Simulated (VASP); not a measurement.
# TeAs (Fm-3m) in VASP: further runs

Runs on TeAs. Level: PBEsol. Tasks: single point.

Program: VASP 6.6.1. These are calculated values, not measurements. Logs are shortened: lines on timing, memory, paths and dates and some standing lists are left out, and cuts for length are marked.

### 1 The structure

Symmetry: Fm-3m, No. 225, cubic system. The conventional cell has a = 5.895 Å, b = 5.895 Å, c = 5.895 Å, α = 90.00°, β = 90.00°, γ = 90.00°. Te (site symmetry m-3m) has 6 As at 2.95 Å as nearest neighbours. As (site symmetry m-3m) is surrounded by 6 Te at 2.95 Å.

The cell comes from a database or a generator and needn't be the stable form of this composition.

### 2 Single point, PBEsol

INCAR

```
ALGO     = Normal         # electronic algorithm
EDIFF    = 1E-7           # SCF threshold, eV
ENCUT    = 520            # plane-wave cutoff, eV
GGA      = PS             # functional
ISIF     = 2              # what is computed and relaxed
ISMEAR   = 1              # smearing method
LASPH    = True           # aspherical terms in the spheres
LCHARG   = False          # write CHGCAR
LREAL    = False          # projectors in reciprocal space
LWAVE    = False          # write WAVECAR
NBANDS   = 12             # bands
NELM     = 100            # most SCF steps
PREC     = Accurate       # precision mode
SIGMA    = 0.1            # smearing width, eV
```

KPOINTS

```
k-points
0
Gamma
  8 8 8
```

POSCAR

```
TeAs
1.0
    0.0000000000      2.9477491717      2.9477491717
    2.9477491717      0.0000000000      2.9477491717
    2.9477491717      2.9477491717      0.0000000000
Te As
1 1
Direct
    0.5000000000      0.5000000000      0.5000000000
    0.0000000000      0.0000000000      0.0000000000
```

Potentials or basis: VASP PAW PBE potentials, release 64 (Te, As).

Run with:

```bash
> cat potpaw_PBE.64/Te/POTCAR potpaw_PBE.64/As/POTCAR > POTCAR
> mpirun -np 1 vasp_std > vasp.out
```

OUTCAR:

```text
EDIFF = 1E-7
   ENCUT = 520
   GGA = PS
   ISIF = 2
   ISMEAR = 1
   LASPH = True
   LREAL = False
   NELM = 100
   PREC = Accurate

 ion  position               nearest neighbor table
   1  0.500  0.500  0.500-   2 2.95   2 2.95   2 2.95   2 2.95   2 2.95   2 2.95
   2  0.000  0.000  0.000-   1 2.95   1 2.95   1 2.95   1 2.95   1 2.95   1 2.95

  LATTYP: Found a face centered cubic cell.
 ALAT       =     5.8954983434

  Lattice vectors:

 A1 = (   0.0000000000,   2.9477491717,   2.9477491717)
 A2 = (   2.9477491717,   0.0000000000,   2.9477491717)
 A3 = (   2.9477491717,   2.9477491717,   0.0000000000)

Analysis of symmetry for initial positions (statically):
=====================================================================
 Subroutine PRICEL returns:
 Original cell was already a primitive cell.

 Routine SETGRP: Setting up the symmetry group for a
 face centered cubic supercell.

 Subroutine GETGRP returns: Found 48 space group operations
 (whereof 48 operations were pure point group operations)
 out of a pool of 48 trial point group operations.

The static configuration has the point symmetry O_h .

Analysis of symmetry for dynamics (positions and initial velocities):
=====================================================================
 Subroutine PRICEL returns:
 Original cell was already a primitive cell.

 Routine SETGRP: Setting up the symmetry group for a
 face centered cubic supercell.

 Subroutine GETGRP returns: Found 48 space group operations
 (whereof 48 operations were pure point group operations)
 out of a pool of 48 trial point group operations.

The dynamic configuration has the point symmetry O_h .

 Subroutine INISYM returns: Found 48 space group operations
 (whereof 48 operations are pure point group operations),
 and found     1 'primitive' translations

----------------------------------------------------------------------------------------

                                     Primitive cell

  volume of cell :      51.2273

  direct lattice vectors                    reciprocal lattice vectors
     0.000000000  2.947749172  2.947749172    -0.169620945  0.169620945  0.169620945
     2.947749172  0.000000000  2.947749172     0.169620945 -0.169620945  0.169620945
     2.947749172  2.947749172  0.000000000     0.169620945  0.169620945 -0.169620945

  length of vectors
     4.168746857  4.168746857  4.168746857     0.293792095  0.293792095  0.293792095

  position of ions in fractional coordinates (direct lattice)
     0.500000000  0.500000000  0.500000000
     0.000000000  0.000000000  0.000000000

  ion indices of the primitive-cell ions
   primitive index   ion index
                 1           1
                 2           2

----------------------------------------------------------------------------------------

 KPOINTS: k-points

Automatic generation of k-mesh.
 Grid dimensions read from file:
 generate k-points for:    8    8    8

 Generating k-lattice:

  Cartesian coordinates                     Fractional coordinates (reciprocal lattice)
    -0.021202618  0.021202618  0.021202618     0.125000000  0.000000000  0.000000000
     0.021202618 -0.021202618  0.021202618     0.000000000  0.125000000  0.000000000
     0.021202618  0.021202618 -0.021202618     0.000000000  0.000000000  0.125000000

  Length of vectors
     0.036724012  0.036724012  0.036724012

  Shift w.r.t. Gamma in fractional coordinates (k-lattice)
     0.000000000  0.000000000  0.000000000

 Subroutine IBZKPT returns following result:
 ===========================================

 Found     29 irreducible k-points:

 Following reciprocal coordinates:
            Coordinates               Weight
  0.000000  0.000000  0.000000      1.000000
  0.125000  0.000000  0.000000      8.000000
  0.250000  0.000000  0.000000      8.000000
  0.375000  0.000000  0.000000      8.000000
  0.500000  0.000000  0.000000      4.000000
  0.125000  0.125000  0.000000      6.000000
[... 16 lines left out ...]
  0.500000  0.250000  0.125000     48.000000
 -0.375000  0.250000  0.125000     24.000000
 [... further k-points ...]
   k-points           NKPTS =     29   k-points in BZ     NKDIM =     29   number of bands    NBANDS=     12
   number of dos      NEDOS =    301   number of ions     NIONS =      2
   total plane-waves  NPLWV =  32768
   dimension x,y,z NGX =    32 NGY =   32 NGZ =   32
   dimension x,y,z NGXF=    64 NGYF=   64 NGZF=   64
   ions per type =               1   1
   NGX,Y,Z   is equivalent  to a cutoff of  12.76, 12.76, 12.76 a.u.
   NGXF,Y,Z  is equivalent  to a cutoff of  25.52, 25.52, 25.52 a.u.
 SYSTEM =  unknown system
   PREC   = accura    normal or accurate (medium, high low for compatibility)
   ISTART =      0    job   : 0-new  1-cont  2-samecut
   ICHARG =      2    charge: 1-file 2-atom 10-const
   ISPIN  =      1    spin polarized calculation?
   LNONCOLLINEAR =      F non collinear calculations
   LSORBIT =      F    spin-orbit coupling
   LASPH  =      T    aspherical Exc in radial PAW
   ENCUT  =  520.0 eV  38.22 Ry    6.18 a.u.   7.75  7.75  7.75*2*pi/ulx,y,z
   NELM   =    100;   NELMIN=  2; NELMDL= -5     # of ELM steps
   EDIFF  = 0.1E-06   stopping-criterion for ELM
   LREAL  =      F    real-space projection
   EDIFFG = 0.1E-05   stopping-criterion for IOM
   NSW    =      0    number of steps for IOM
   IBRION =     -1    ionic relax: 0-MD 1-quasi-New 2-CG
   NFREE  =      0    steps in history (QN), initial steepest desc. (CG)
   ISIF   =      2    stress and relaxation
   ISYM   =      2    0-nonsym 1-usesym 2-fastsym
   POTIM  = 0.5000    time-step for ionic-motion
   TEBEG  =    0.0;   TEEND  =   0.0 temperature during run
   PSTRESS=    0.0 pullay stress
   NELECT =      11.0000    total number of electrons
   NUPDOWN=      -1.0000    fix difference up-down
   EMIN   =  10.00;   EMAX   =-10.00  energy-range for DOS
   EFERMI =   0.00;   METHOD = LEGACY
   ISMEAR =     1;   SIGMA  =   0.10  broadening in eV -4-tet -1-fermi 0-gaus
   EFERMI_NEDOS =   21; number of points for ismear=-14 and -15
   IALGO  =     38    algorithm
   IMIX   =      4    mixing-type and parameters
     AMIX     =   0.40;   BMIX     =  1.00
     AMIX_MAG =   1.60;   BMIX_MAG =  1.00
  volume/ion in A,a.u.               =      25.61       172.85
  Fermi-wavevector in a.u.,A,eV,Ry     =   0.980329  1.852553 13.075811  0.961045
  Thomas-Fermi vector in A             =   2.111251
   LORBIT       =      0    0 simple, 1 ext, 2 COOP (PROOUT), +10 PAW based schemes
   GGA     = PS    functional components
   LHFCALC =     F    Hartree Fock is set to
   AEXX    =    0.0000 exact exchange contribution
   IVDW    =     0    specifies the selected vdW correction
   LEPSILON=     F    determine dielectric tensor
   LRPA    =     F    only Hartree local field effects (RPA)
 non-spin polarized calculation
 Methfessel and Paxton  Order N= 1 SIGMA  =   0.10
  energy-cutoff  :      520.00
  volume of cell :       51.23
 maximum number of plane-waves:      1411
   NGX = 15   NGY = 15   NGZ = 15

 number of electron      11.0000000 magnetization

 Free energy of the ion-electron system (eV)
  ---------------------------------------------------
  ext. energy  EPLUGINS =         0.00000000
  ---------------------------------------------------
  free energy    TOTEN  =        -8.50036735 eV

  energy without entropy =       -8.49869449  energy(sigma->0) =       -8.49980973

 E-fermi :   6.4322     XC(G=0): -10.0047

 val. band max:        6.4228033963   @ k =   0.3750   0.0000   0.0000
 cond. band min:       6.6120474757   @ k =   0.5000   0.1250   0.0000
 fundamental gap:      0.1892440795
 Fermi energy:         6.4322081876

 k-point     1 :       0.0000    0.0000    0.0000
  band No.  band energies     occupation
      1      -7.8575      2.00000
      2      -0.4145      2.00000
      3       3.9058      2.00000
      4       3.9058      2.00000
      5       3.9058      2.00000
      6       8.8885      0.00000
      7       8.8885      0.00000
      8       8.8885      0.00000
      9      11.3949      0.00000
     10      11.3949      0.00000
     11      11.3949      0.00000
     12      13.5062      0.00000

 k-point     2 :       0.1250    0.0000    0.0000
  band No.  band energies     occupation
      1      -7.6830      2.00000
      2      -0.9971      2.00000
      3       3.9430      2.00000
      4       3.9430      2.00000
      5       4.1715      2.00000
      6       8.2199     -0.00000
      7       8.2199     -0.00000
      8       8.3477     -0.00000
      9      11.3161      0.00000
     10      11.7451      0.00000
     11      11.7451      0.00000
     12      14.4910      0.00000

 k-point     3 :       0.2500    0.0000    0.0000
  band No.  band energies     occupation
      1      -7.1655      2.00000
      2      -2.2924      2.00000
      3       4.0881      2.00000
      4       4.0881      2.00000
      5       4.6089      2.00000
      6       7.0177     -0.00000
      7       7.0177     -0.00000
      8       7.3303     -0.00000
      9      11.7991      0.00000
     10      12.7551      0.00000
     11      12.7551      0.00000
     12      16.6264      0.00000
[... 286 lines left out ...]
 k-point    23 :       0.5000    0.2500    0.1250
  band No.  band energies     occupation
      1      -5.9611      2.00000
      2      -3.7070      2.00000
      3       1.9300      2.00000
      4       2.6851      2.00000
      5       4.5812      2.00000
      6       6.3938      1.60053
      7       8.2789     -0.00000
      8       9.7811      0.00000
      9      11.2595      0.00000
     10      14.9820      0.00000
     11      15.1203      0.00000
     12      16.5507      0.00000

 k-point    24 :      -0.3750    0.2500    0.1250
  band No.  band energies     occupation
      1      -5.1846      2.00000
      2      -4.5963      2.00000
      3       2.0573      2.00000
      4       2.0671      2.00000
      5       5.1473      2.00000
      6       5.6757      2.00000
      7       9.0016      0.00000
      8       9.2037      0.00000
      9      12.8881      0.00000
     10      12.9932      0.00000
     11      16.6288      0.00000
     12      16.8370      0.00000

 [... further k-points ...]
[... 5 lines left out ...]
  --------------------------------------------------------------------------------------
  -------------------------------------------------------------------------------------
  Total       -0.4445547     -0.4445547     -0.4445547      0.0000000      0.0000000     -0.0000000
  in kB      -13.9038213    -13.9038213    -13.9038213      0.0000000      0.0000000     -0.0000000
  external PRESSURE =     -13.9038213 kB  Pullay stress =       0.0000000 kB

 VOLUME and BASIS-vectors are now :
 -----------------------------------------------------------------------------
  energy-cutoff  :      520.00
  volume of cell :       51.23
      direct lattice vectors                 reciprocal lattice vectors
     0.000000000  2.947749172  2.947749172    -0.169620945  0.169620945  0.169620945
     2.947749172  0.000000000  2.947749172     0.169620945 -0.169620945  0.169620945
     2.947749172  2.947749172  0.000000000     0.169620945  0.169620945 -0.169620945

 POSITION                                       TOTAL-FORCE (eV/Angst)
 -----------------------------------------------------------------------------------
      2.94775      2.94775      2.94775         0.000000      0.000000     -0.000000
      0.00000      0.00000      0.00000        -0.000000     -0.000000      0.000000
 -----------------------------------------------------------------------------------
    total drift:                                0.000000     -0.000000     -0.000000

  FREE ENERGIE OF THE ION-ELECTRON SYSTEM (eV)
  ---------------------------------------------------
  free  energy   TOTEN  =        -8.5003673458 eV

  energy  without entropy=       -8.4986944920  energy(sigma->0) =       -8.49980973
```

Run time: 16 s. Hardware: 1 thread of AMD EPYC 9R45 (Zen 5), shared host; peak memory 0.14 GiB.

What came out:

- Free energy: -8.5004 eV
- Pressure: -1.4 GPa
- Band gap on the k mesh: none (metal or under the smearing width)

Levels at points of the mesh, in eV from the Fermi level:
```tsv
k point	band 2	band 3	band 4	band 5	band 6	band 7	band 8	band 9
(0.00, 0.00, 0.00)	-6.85	-2.53	-2.53	-2.53	2.46	2.46	2.46	4.96
(0.50, 0.00, 0.00)	-11.30	-1.64	-1.64	-1.21	-1.17	-1.17	-0.47	8.46
(0.50, 0.50, 0.00)	-9.43	-6.52	-4.43	-4.43	2.10	4.25	4.25	5.95
```

Caveat: the PAW data sets were made with another functional, which shifts forces and pressure a little.

[end of part 1 of 2]
